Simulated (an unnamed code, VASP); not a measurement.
**ZnSe (Stilleite): VASP beside the unnamed code**

Wanted: the spread between two codes on one cell, functional and k mesh. The cell is taken from a series of runs on this material, whose earlier steps may have relaxed, scaled, displaced or heated it; both programs get it as it stands.

Main program and level: unnamed code; plane waves, with VASP 6.6.1 beside it; LDA.

## 1. Set-up

It takes space group F-43m (No. 216, cubic). The conventional cell has a = 5.567 Å, b = 5.567 Å, c = 5.567 Å, α = 90.00°, β = 90.00°, γ = 90.00°. Nearest to Zn lie 4 Se at 2.41 Å. Se has 4 Zn at 2.41 Å nearest. Farther neighbours and most contacts between anions are not listed.

As a file:

```xyz
2
Lattice="0.0000 2.7837 2.7837 2.7837 0.0000 2.7837 2.7837 2.7837 0.0000" Properties=species:S:1:pos:R:3 pbc="T T T"
Zn    0.0000    0.0000    0.0000
Se    4.1755    4.1755    4.1755
```

## 2. VASP: zone-centre phonons, LDA

Second derivatives magnify differences that forces hide, and they need a tight electronic threshold.

Lines of VASP's logs that name or quote its potential files are left out.

Input file INCAR:

```
SYSTEM = ZnSe
PREC = Accurate
ENCUT = 500
EDIFF = 1E-08
NELM = 120
ISMEAR = 0
SIGMA = 0.01
LREAL = .FALSE.
ALGO = Normal
GGA = PW92
NBANDS = 15
LORBIT = 11
LWAVE = .FALSE.
LCHARG = .FALSE.
ISIF = 2
IBRION = 8
LEPSILON = .TRUE.
LASPH = .TRUE.
GGA_COMPAT = .FALSE.
EFERMI = MIDGAP
KPAR = 2
```

Input file POSCAR:

```
ZnSe
1.0
    0.0000000000      2.7836754274      2.7836754274
    2.7836754274      0.0000000000      2.7836754274
    2.7836754274      2.7836754274      0.0000000000
Zn Se
1 1
Direct
    0.0000000000      0.0000000000      0.0000000000
    0.7500000000      0.7500000000      0.7500000000
```

Input file KPOINTS:

```
Automatic mesh
0
Gamma
12 12 12
0 0 0
```

Potentials, in the order of the species: Zn and Se (LDA family, release 64).

The run is started by

```bash
> mpirun -np 2 vasp_std
```

Numbers of over 12 decimals in the logs are rounded to 6 here.

The program printed:

```text
[banner, memory and clock lines left out]
running    2 mpi-ranks, on    1 nodes
 distrk:  each k-point on    1 cores,    2 groups
 distr:  one band on    1 cores,    1 groups

 POSCAR found type information on POSCAR ZnSe
 POSCAR found :  2 types and       2 ions
|                                                                             |
|               ----> ADVICE to this user running VASP <----                  |
|                                                                             |
|     You enforced a specific xc type in the INCAR file but a different       |
|     [... a line on the potential file left out ...]
|     I HOPE YOU KNOW WHAT YOU ARE DOING!                                     |
|                                                                             |

 LDA part: xc-table for (Slater(with rela. corr.)+PW92), standard interpolation
 POSCAR, INCAR and KPOINTS ok, starting setup
 FFT: planning ... GRIDC
 FFT: planning ... GRID_SOFT
 FFT: planning ... GRID
 WAVECAR not read
 entering main loop
       N       E                     dE             d eps       ncg     rms          rms(c)
DAV:   1     0.859109580305E+02    0.85911E+02   -0.87444E+03  2160   0.135E+03
DAV:   2    -0.211512573804E+01   -0.88026E+02   -0.82918E+02  2356   0.260E+02
DAV:   3    -0.763327028007E+01   -0.55181E+01   -0.54953E+01  2650   0.652E+01
DAV:   4    -0.768097102968E+01   -0.47701E-01   -0.47695E-01  2580   0.638E+00
DAV:   5    -0.768121034561E+01   -0.23932E-03   -0.23931E-03  2783   0.419E-01    0.529E+00
DAV:   6    -0.740028801879E+01    0.28092E+00   -0.59014E-01  3068   0.272E+01    0.399E+00
DAV:   7    -0.737381559460E+01    0.26472E-01   -0.16444E-01  2510   0.411E+00    0.165E+00
DAV:   8    -0.736943640906E+01    0.43792E-02   -0.35931E-03  3244   0.846E-01    0.430E-01
DAV:   9    -0.736887252416E+01    0.56388E-03   -0.96501E-04  2461   0.259E-01    0.579E-02
DAV:  10    -0.736888980733E+01   -0.17283E-04   -0.11648E-04  2736   0.115E-01    0.181E-02
DAV:  11    -0.736888297165E+01    0.68357E-05   -0.14982E-05  3289   0.639E-02    0.465E-03
DAV:  12    -0.736888300516E+01   -0.33514E-07   -0.24810E-06  2580   0.118E-02    0.118E-03
DAV:  13    -0.736888302809E+01   -0.22924E-07   -0.91577E-08  2664   0.268E-03    0.476E-04
DAV:  14    -0.736888302883E+01   -0.73760E-09   -0.70431E-10  1542   0.490E-04
   1 F= -.73688830E+01 E0= -.73688830E+01  d E =0.000000E+00
 Linear response reoptimize wavefunctions to high precision
DAV:   1    -0.736888302806E+01    0.76966E-09   -0.12405E-09  1927   0.673E-04
DAV:   2    -0.736888302811E+01   -0.51841E-10   -0.39765E-10  1374   0.147E-04
 Linear response G [H, r] |phi>, progress :
  Direction:   1
       N       E                     dE             d eps       ncg     rms
RMM:   1    -0.530183384793E+02   -0.53018E+02    0.16877E+02  3560   0.695E+01
RMM:   2    -0.546915284517E+02   -0.16732E+01   -0.95158E+00  3683   0.237E+01
RMM:   3    -0.548723532865E+02   -0.18082E+00   -0.44145E-01  3856   0.499E+00
RMM:   4    -0.548785042613E+02   -0.61510E-02   -0.35664E-04  4051   0.989E-01
RMM:   5    -0.548810325054E+02   -0.25282E-02   -0.13292E-03  4111   0.257E-01
RMM:   6    -0.548809507394E+02    0.81766E-04    0.19832E-03  4207   0.724E-02
RMM:   7    -0.548811220428E+02   -0.17130E-03    0.51359E-04  4179   0.239E-02
RMM:   8    -0.548811487349E+02   -0.26692E-04    0.28918E-04  3702   0.913E-03
RMM:   9    -0.548812105457E+02   -0.61811E-04   -0.37501E-04  3322   0.434E-03
RMM:  10    -0.548811758898E+02    0.34656E-04   -0.88046E-05  3122   0.278E-03
RMM:  11    -0.548811772073E+02   -0.13176E-05   -0.63172E-05  2759   0.224E-03
RMM:  12    -0.548811743697E+02    0.28376E-05   -0.67118E-05  2522   0.209E-03
RMM:  13    -0.548811732000E+02    0.11698E-05   -0.10936E-05  2277   0.203E-03
RMM:  14    -0.548811752208E+02   -0.20208E-05   -0.47473E-05  2128   0.199E-03
RMM:  15    -0.548811750632E+02    0.15756E-06   -0.78255E-05  2001   0.201E-03
 Linear response G [H, r] |phi>, progress :
  Direction:   2
       N       E                     dE             d eps       ncg     rms
RMM:   1    -0.543067508644E+02   -0.54307E+02    0.13580E+02  3541   0.677E+01
RMM:   2    -0.570339663992E+02   -0.27272E+01   -0.87660E+00  3637   0.222E+01
RMM:   3    -0.571530682290E+02   -0.11910E+00   -0.35992E-01  3841   0.453E+00
RMM:   4    -0.571563462901E+02   -0.32781E-02   -0.65363E-04  4051   0.928E-01
RMM:   5    -0.571587740072E+02   -0.24277E-02   -0.28371E-03  4074   0.242E-01
RMM:   6    -0.571586267149E+02    0.14729E-03    0.97767E-04  4199   0.693E-02
RMM:   7    -0.571587965782E+02   -0.16986E-03   -0.49549E-04  4141   0.231E-02
RMM:   8    -0.571588030081E+02   -0.64298E-05   -0.51417E-04  3678   0.886E-03
RMM:   9    -0.571588185823E+02   -0.15574E-04   -0.66234E-04  3303   0.416E-03
[...]
RMM:   1    -0.897434881383E+00   -0.89743E+00   -0.36965E+00  3028   0.381E+00
RMM:   2    -0.966155169437E+00   -0.68720E-01   -0.14309E-02  3776   0.720E-01
RMM:   3    -0.966548759286E+00   -0.39359E-03   -0.62024E-04  3814   0.119E-01
RMM:   4    -0.966556302441E+00   -0.75432E-05   -0.75826E-05  3923   0.260E-02
RMM:   5    -0.966556651442E+00   -0.34900E-06   -0.10653E-05  3895   0.811E-03
RMM:   6    -0.966556695336E+00   -0.43893E-07   -0.27320E-06  3298   0.273E-03
[...]
RMM:   3    -0.799242705699E+00    0.39126E-01   -0.24150E-02 14261   0.852E-01    0.741E-01
RMM:   4    -0.812538065839E+00   -0.13295E-01   -0.27324E-02 14816   0.873E-01    0.140E-01
RMM:   5    -0.820096127044E+00   -0.75581E-02   -0.11428E-03 14785   0.185E-01    0.282E-02
RMM:   6    -0.820860037832E+00   -0.76391E-03   -0.72465E-05 14182   0.461E-02    0.155E-02
RMM:   7    -0.821097573454E+00   -0.23754E-03   -0.56610E-06 14947   0.133E-02    0.119E-03
RMM:   8    -0.821112466227E+00   -0.14893E-04   -0.18153E-06 14657   0.261E-03    0.819E-04
RMM:   9    -0.821110291170E+00    0.21751E-05   -0.26688E-07 15396   0.916E-04    0.850E-05
RMM:  10    -0.821112249718E+00   -0.19585E-05    0.20054E-07 12358   0.261E-04    0.437E-05
RMM:  11    -0.821112891300E+00   -0.64158E-06    0.25567E-07 11183   0.135E-04    0.110E-05
RMM:  12    -0.821112764149E+00    0.12715E-06    0.17116E-07  6117   0.742E-05    0.418E-06
 change of polarisation eV/A/(eV/A) component  1 :     1.554     0.354     0.200
 dielectric tensor                  component  1 :     7.517     1.486     0.841
 Linear response to external field, progress :
  Direction:   2
       N       E                     dE             d eps       ncg     rms          rms(c)
RMM:   1    -0.775148534356E+00   -0.77515E+00   -0.31565E+00 11533   0.363E+00
RMM:   2    -0.838374030772E+00   -0.63225E-01   -0.13742E-02 14718   0.696E-01    0.138E+00
RMM:   3    -0.799244320233E+00    0.39130E-01   -0.24101E-02 14265   0.852E-01    0.741E-01
RMM:   4    -0.812524918643E+00   -0.13281E-01   -0.27130E-02 14815   0.873E-01    0.140E-01
RMM:   5    -0.820088951560E+00   -0.75640E-02   -0.10854E-03 14780   0.184E-01    0.283E-02
RMM:   6    -0.820859032911E+00   -0.77008E-03   -0.50803E-05 14180   0.460E-02    0.155E-02
RMM:   7    -0.821098003927E+00   -0.23897E-03   -0.80032E-07 14939   0.132E-02    0.119E-03
RMM:   8    -0.821113021461E+00   -0.15018E-04   -0.34273E-07 14649   0.259E-03    0.818E-04
RMM:   9    -0.821111008756E+00    0.20127E-05    0.10491E-07 15406   0.911E-04    0.852E-05
RMM:  10    -0.821112990748E+00   -0.19820E-05    0.35378E-07 12409   0.260E-04    0.435E-05
RMM:  11    -0.821113620072E+00   -0.62932E-06    0.32688E-07 11165   0.135E-04    0.107E-05
RMM:  12    -0.821113505505E+00    0.11457E-06    0.18327E-07  6076   0.745E-05    0.411E-06
 change of polarisation eV/A/(eV/A) component  2 :     0.307     1.554     0.180
 dielectric tensor                  component  2 :     1.286     7.517     0.754
 Linear response to external field, progress :
  Direction:   3
       N       E                     dE             d eps       ncg     rms          rms(c)
RMM:   1    -0.775390095046E+00   -0.77539E+00   -0.31589E+00 11533   0.363E+00
RMM:   2    -0.838379668376E+00   -0.62990E-01   -0.13805E-02 14723   0.695E-01    0.138E+00
RMM:   3    -0.799243103861E+00    0.39137E-01   -0.24141E-02 14264   0.852E-01    0.741E-01
RMM:   4    -0.812530237096E+00   -0.13287E-01   -0.27205E-02 14807   0.873E-01    0.140E-01
RMM:   5    -0.820088936939E+00   -0.75587E-02   -0.10935E-03 14786   0.185E-01    0.282E-02
RMM:   6    -0.820859855847E+00   -0.77092E-03   -0.53083E-05 14174   0.460E-02    0.155E-02
RMM:   7    -0.821097988656E+00   -0.23813E-03   -0.13815E-06 14939   0.132E-02    0.120E-03
RMM:   8    -0.821113020974E+00   -0.15032E-04   -0.56950E-07 14657   0.261E-03    0.818E-04
RMM:   9    -0.821110999580E+00    0.20214E-05    0.64291E-08 15380   0.914E-04    0.854E-05
RMM:  10    -0.821112979190E+00   -0.19796E-05    0.33801E-07 12383   0.261E-04    0.438E-05
RMM:  11    -0.821113615128E+00   -0.63594E-06    0.31287E-07 11177   0.136E-04    0.108E-05
RMM:  12    -0.821113494769E+00    0.12036E-06    0.20973E-07  6080   0.742E-05    0.409E-06
 change of polarisation eV/A/(eV/A) component  3 :     0.252     0.302     1.554
 dielectric tensor                  component  3 :     1.058     1.268     7.517
 Linear response DOF=           2
 Linear response progress:
  Degree of freedom:   1/  2
       N       E                     dE             d eps       ncg     rms          rms(c)
RMM:   1    -0.212911682297E+00   -0.21291E+00   -0.83805E-03 11751   0.207E+00
RMM:   2    -0.211095869178E+00    0.18158E-02   -0.25185E-03 13375   0.386E-01    0.897E-02
RMM:   3    -0.210860654381E+00    0.23521E-03   -0.38824E-05 15160   0.482E-02    0.539E-02
RMM:   4    -0.210573196577E+00    0.28746E-03   -0.18143E-05 15637   0.284E-02    0.272E-03
RMM:   5    -0.210590994846E+00   -0.17798E-04   -0.86238E-07 16093   0.540E-03    0.758E-04
RMM:   6    -0.210589224408E+00    0.17704E-05   -0.59433E-09 16396   0.109E-03    0.328E-04
RMM:   7    -0.210588956096E+00    0.26831E-06   -0.60253E-09 16151   0.404E-04    0.347E-05
RMM:   8    -0.210588651581E+00    0.30452E-06   -0.36023E-08 16186   0.196E-04    0.112E-05
RMM:   9    -0.210588660220E+00   -0.86385E-08   -0.52392E-08 16739   0.135E-04    0.446E-06
 first order change of Fermi-energy  -0.39948E+00
 force on displaced ion       1 direction 1 :  -6.289  -0.000  -0.000
 Born effective charge ion    1 direction 1 :   1.968   0.000   0.000
 Linear response progress:
  Degree of freedom:   2/  2
       N       E                     dE             d eps       ncg     rms          rms(c)
RMM:   1    -0.825523347522E-01   -0.82552E-01    0.10555E-01 20168   0.177E+00
RMM:   2    -0.819726134813E-01    0.57972E-03   -0.32058E-03 13319   0.505E-01    0.122E-01
RMM:   3    -0.821483230721E-01   -0.17571E-03   -0.17493E-04 14757   0.104E-01    0.667E-02
RMM:   4    -0.824457799788E-01   -0.29746E-03   -0.50593E-05 14935   0.453E-02    0.822E-03
RMM:   5    -0.824515352989E-01   -0.57553E-05   -0.36338E-06 15056   0.889E-03    0.395E-03
RMM:   6    -0.824422872174E-01    0.92481E-05   -0.55447E-07 14949   0.233E-03    0.170E-03
RMM:   7    -0.824379866542E-01    0.43006E-05   -0.92697E-08 15035   0.908E-04    0.318E-04
RMM:   8    -0.824399665075E-01   -0.19799E-05   -0.82733E-08 15510   0.322E-04    0.437E-05
RMM:   9    -0.824401216313E-01   -0.15512E-06   -0.69973E-08 15697   0.131E-04    0.120E-05
RMM:  10    -0.824400261608E-01    0.95471E-07   -0.61018E-08 15671   0.650E-05    0.375E-06
RMM:  11    -0.824400360858E-01   -0.99250E-08   -0.63267E-08 13842   0.516E-05    0.199E-06
 first order change of Fermi-energy   0.39963E+00
 force on displaced ion       2 direction 1 :  -6.366   0.000   0.000
 Born effective charge ion    2 direction 1 :  -1.973   0.000   0.000
 Born effective charges drift removed
 Linear response finished
```

OUTCAR, selected parts (step 2):

```text
ion  position               nearest neighbor table
   1  0.000  0.000  0.000-   2 2.41   2 2.41   2 2.41   2 2.41
   2  0.750  0.750  0.750-   1 2.41   1 2.41   1 2.41   1 2.41

  LATTYP: Found a face centered cubic cell.
 ALAT       =     5.5673508548

 Subroutine GETGRP returns: Found 24 space group operations
 (whereof 24 operations were pure point group operations)

The static configuration has the point symmetry T_d .

 Found     72 irreducible k-points:

   k-points           NKPTS =     72   k-points in BZ     NKDIM =     72   number of bands    NBANDS=     15

   dimension x,y,z NGX =    30 NGY =   30 NGZ =   30
   dimension x,y,z NGXF=    60 NGYF=   60 NGZF=   60

   ENCUT  =  500.0 eV  36.75 Ry    6.06 a.u.   7.18  7.18  7.18*2*pi/ulx,y,z

   NELECT =      18.0000    total number of electrons

 k-points in reciprocal lattice and weights: Automatic mesh
   0.00000000  0.00000000  0.00000000       0.001
   0.08333333  0.00000000  0.00000000       0.005
   0.16666667  0.00000000  0.00000000       0.005
   0.25000000  0.00000000  0.00000000       0.005
   0.33333333  0.00000000  0.00000000       0.005
   0.41666667  0.00000000  0.00000000       0.005
   0.50000000  0.00000000  0.00000000       0.002
   0.08333333  0.08333333  0.00000000       0.003
   0.16666667  0.08333333  0.00000000       0.014
[...]
-0.33333333  0.50000000  0.16666667       0.007
  -0.25000000  0.50000000  0.25000000       0.003

 average (electrostatic) potential at core
       1 -37.8662       2 -61.8111

  Total        0.0894728      0.0894728      0.0894728      0.0000000      0.0000000     -0.0000000
  in kB        3.3228892      3.3228892      3.3228892      0.0000000      0.0000000     -0.0000000
  external PRESSURE =       3.3228892 kB  Pullay stress =       0.0000000 kB

  energy-cutoff  :      500.00
  volume of cell :       43.14
      direct lattice vectors                 reciprocal lattice vectors
     0.000000000  2.783675427  2.783675427    -0.179618642  0.179618642  0.179618642
     2.783675427  0.000000000  2.783675427     0.179618642 -0.179618642  0.179618642
     2.783675427  2.783675427  0.000000000     0.179618642  0.179618642 -0.179618642

 POSITION                                       TOTAL-FORCE (eV/Angst)
 -----------------------------------------------------------------------------------
      0.00000      0.00000      0.00000         0.000000      0.000000      0.000000
      4.17551      4.17551      4.17551        -0.000000     -0.000000     -0.000000
 -----------------------------------------------------------------------------------
    total drift:                                0.000000      0.000000     -0.000000

 MACROSCOPIC STATIC DIELECTRIC TENSOR (including local field effects in DFT)
 ------------------------------------------------------
           7.517170    -0.000000     0.000000
          -0.000000     7.517170     0.000000
          -0.000000     0.000000     7.517170
 ------------------------------------------------------

 PIEZOELECTRIC TENSOR (including local field effects)  for field in x, y, z        (C/m^2)
          XX          YY          ZZ          XY          YZ          ZX
  --------------------------------------------------------------------------------
  x    -0.00000     0.00000     0.00000     0.00000     0.68450     0.00000
  y    -0.00000    -0.00000     0.00000     0.00000     0.00000     0.68450
  z     0.00000     0.00000    -0.00000     0.68450     0.00000     0.00000

 BORN EFFECTIVE CHARGES (including local field effects) (in |e|, cummulative output)
 ---------------------------------------------------------------------------------
 ion    1
    1     1.97143     0.00000     0.00000
    2     0.00000     1.97143     0.00000
    3     0.00000    -0.00000     1.97143
 ion    2
    1    -1.97143     0.00000     0.00000
    2     0.00000    -1.97143     0.00000
    3    -0.00000     0.00000    -1.97143

 Eigenvectors and eigenvalues of the dynamical matrix
 ----------------------------------------------------

   1 f  =    6.573610 THz    41.303212 2PiTHz  219.272038 cm-1    27.186256 meV
             X         Y         Z           dx          dy          dz
      0.000000  0.000000  0.000000     0.000000    0.737546    0.000000
      4.175513  4.175513  4.175513     0.000000   -0.675296    0.000000

   2 f  =    6.573610 THz    41.303212 2PiTHz  219.272038 cm-1    27.186256 meV
             X         Y         Z           dx          dy          dz
      0.000000  0.000000  0.000000     0.737546    0.000000    0.000000
      4.175513  4.175513  4.175513    -0.675296    0.000000    0.000000

   3 f  =    6.573610 THz    41.303212 2PiTHz  219.272038 cm-1    27.186256 meV
             X         Y         Z           dx          dy          dz
      0.000000  0.000000  0.000000     0.000000    0.000000    0.737546
      4.175513  4.175513  4.175513     0.000000    0.000000   -0.675296

   4 f/i=    0.019995 THz     0.125631 2PiTHz    0.666953 cm-1     0.082692 meV
             X         Y         Z           dx          dy          dz
      0.000000  0.000000  0.000000    -0.675296    0.000000    0.000000
      4.175513  4.175513  4.175513    -0.737546    0.000000    0.000000

   5 f/i=    0.019995 THz     0.125631 2PiTHz    0.666953 cm-1     0.082692 meV
             X         Y         Z           dx          dy          dz
      0.000000  0.000000  0.000000     0.000000   -0.675296    0.000000
      4.175513  4.175513  4.175513     0.000000   -0.737546    0.000000

   6 f/i=    0.019995 THz     0.125631 2PiTHz    0.666953 cm-1     0.082692 meV
             X         Y         Z           dx          dy          dz
      0.000000  0.000000  0.000000     0.000000    0.000000   -0.675296
      4.175513  4.175513  4.175513     0.000000    0.000000   -0.737546

 MACROSCOPIC STATIC DIELECTRIC TENSOR IONIC CONTRIBUTION
 ------------------------------------------------------
           2.576221    -0.000000    -0.000000
          -0.000000     2.576221    -0.000000
          -0.000000    -0.000000     2.576221
 ------------------------------------------------------

 ELASTIC MODULI CONTR FROM IONIC RELAXATION (kBar)
 Direction    XX          YY          ZZ          XY          YZ          ZX
 --------------------------------------------------------------------------------
 XX          -0.0000     -0.0000      0.0000     -0.0000      0.0000     -0.0000
 YY          -0.0000     -0.0000     -0.0000     -0.0000     -0.0000     -0.0000
 ZZ           0.0000     -0.0000     -0.0000      0.0000     -0.0000     -0.0000
 XY          -0.0000     -0.0000      0.0000   -230.0877      0.0000      0.0000
 YZ           0.0000     -0.0000     -0.0000      0.0000   -230.0877      0.0000
 ZX          -0.0000     -0.0000     -0.0000      0.0000      0.0000   -230.0877
 --------------------------------------------------------------------------------

 PIEZOELECTRIC TENSOR IONIC CONTR  for field in x, y, z        (C/m^2)
          XX          YY          ZZ          XY          YZ          ZX
  --------------------------------------------------------------------------------
  x     0.00000    -0.00000    -0.00000     0.00000    -0.72445     0.00000
  y    -0.00000    -0.00000    -0.00000     0.00000     0.00000    -0.72445
  z    -0.00000    -0.00000     0.00000    -0.72445     0.00000     0.00000
```

(Part 1 of 2 ends here.)

[Lines on the potential files, build, host, timing and source positions are cut from VASP's logs without a mark.]

[Logs are printed without paths, hosts, clocks, repeated set-up lines and the standing remarks that a program may print on its own settings, such as how far it seeks lower states.]

[Hosts, paths, dates, database ids (printed as entryN), source tags and the programs' standing remarks are cut or masked in the printed files.]

[VASP runs that did not converge can be left out without a line of their own.]
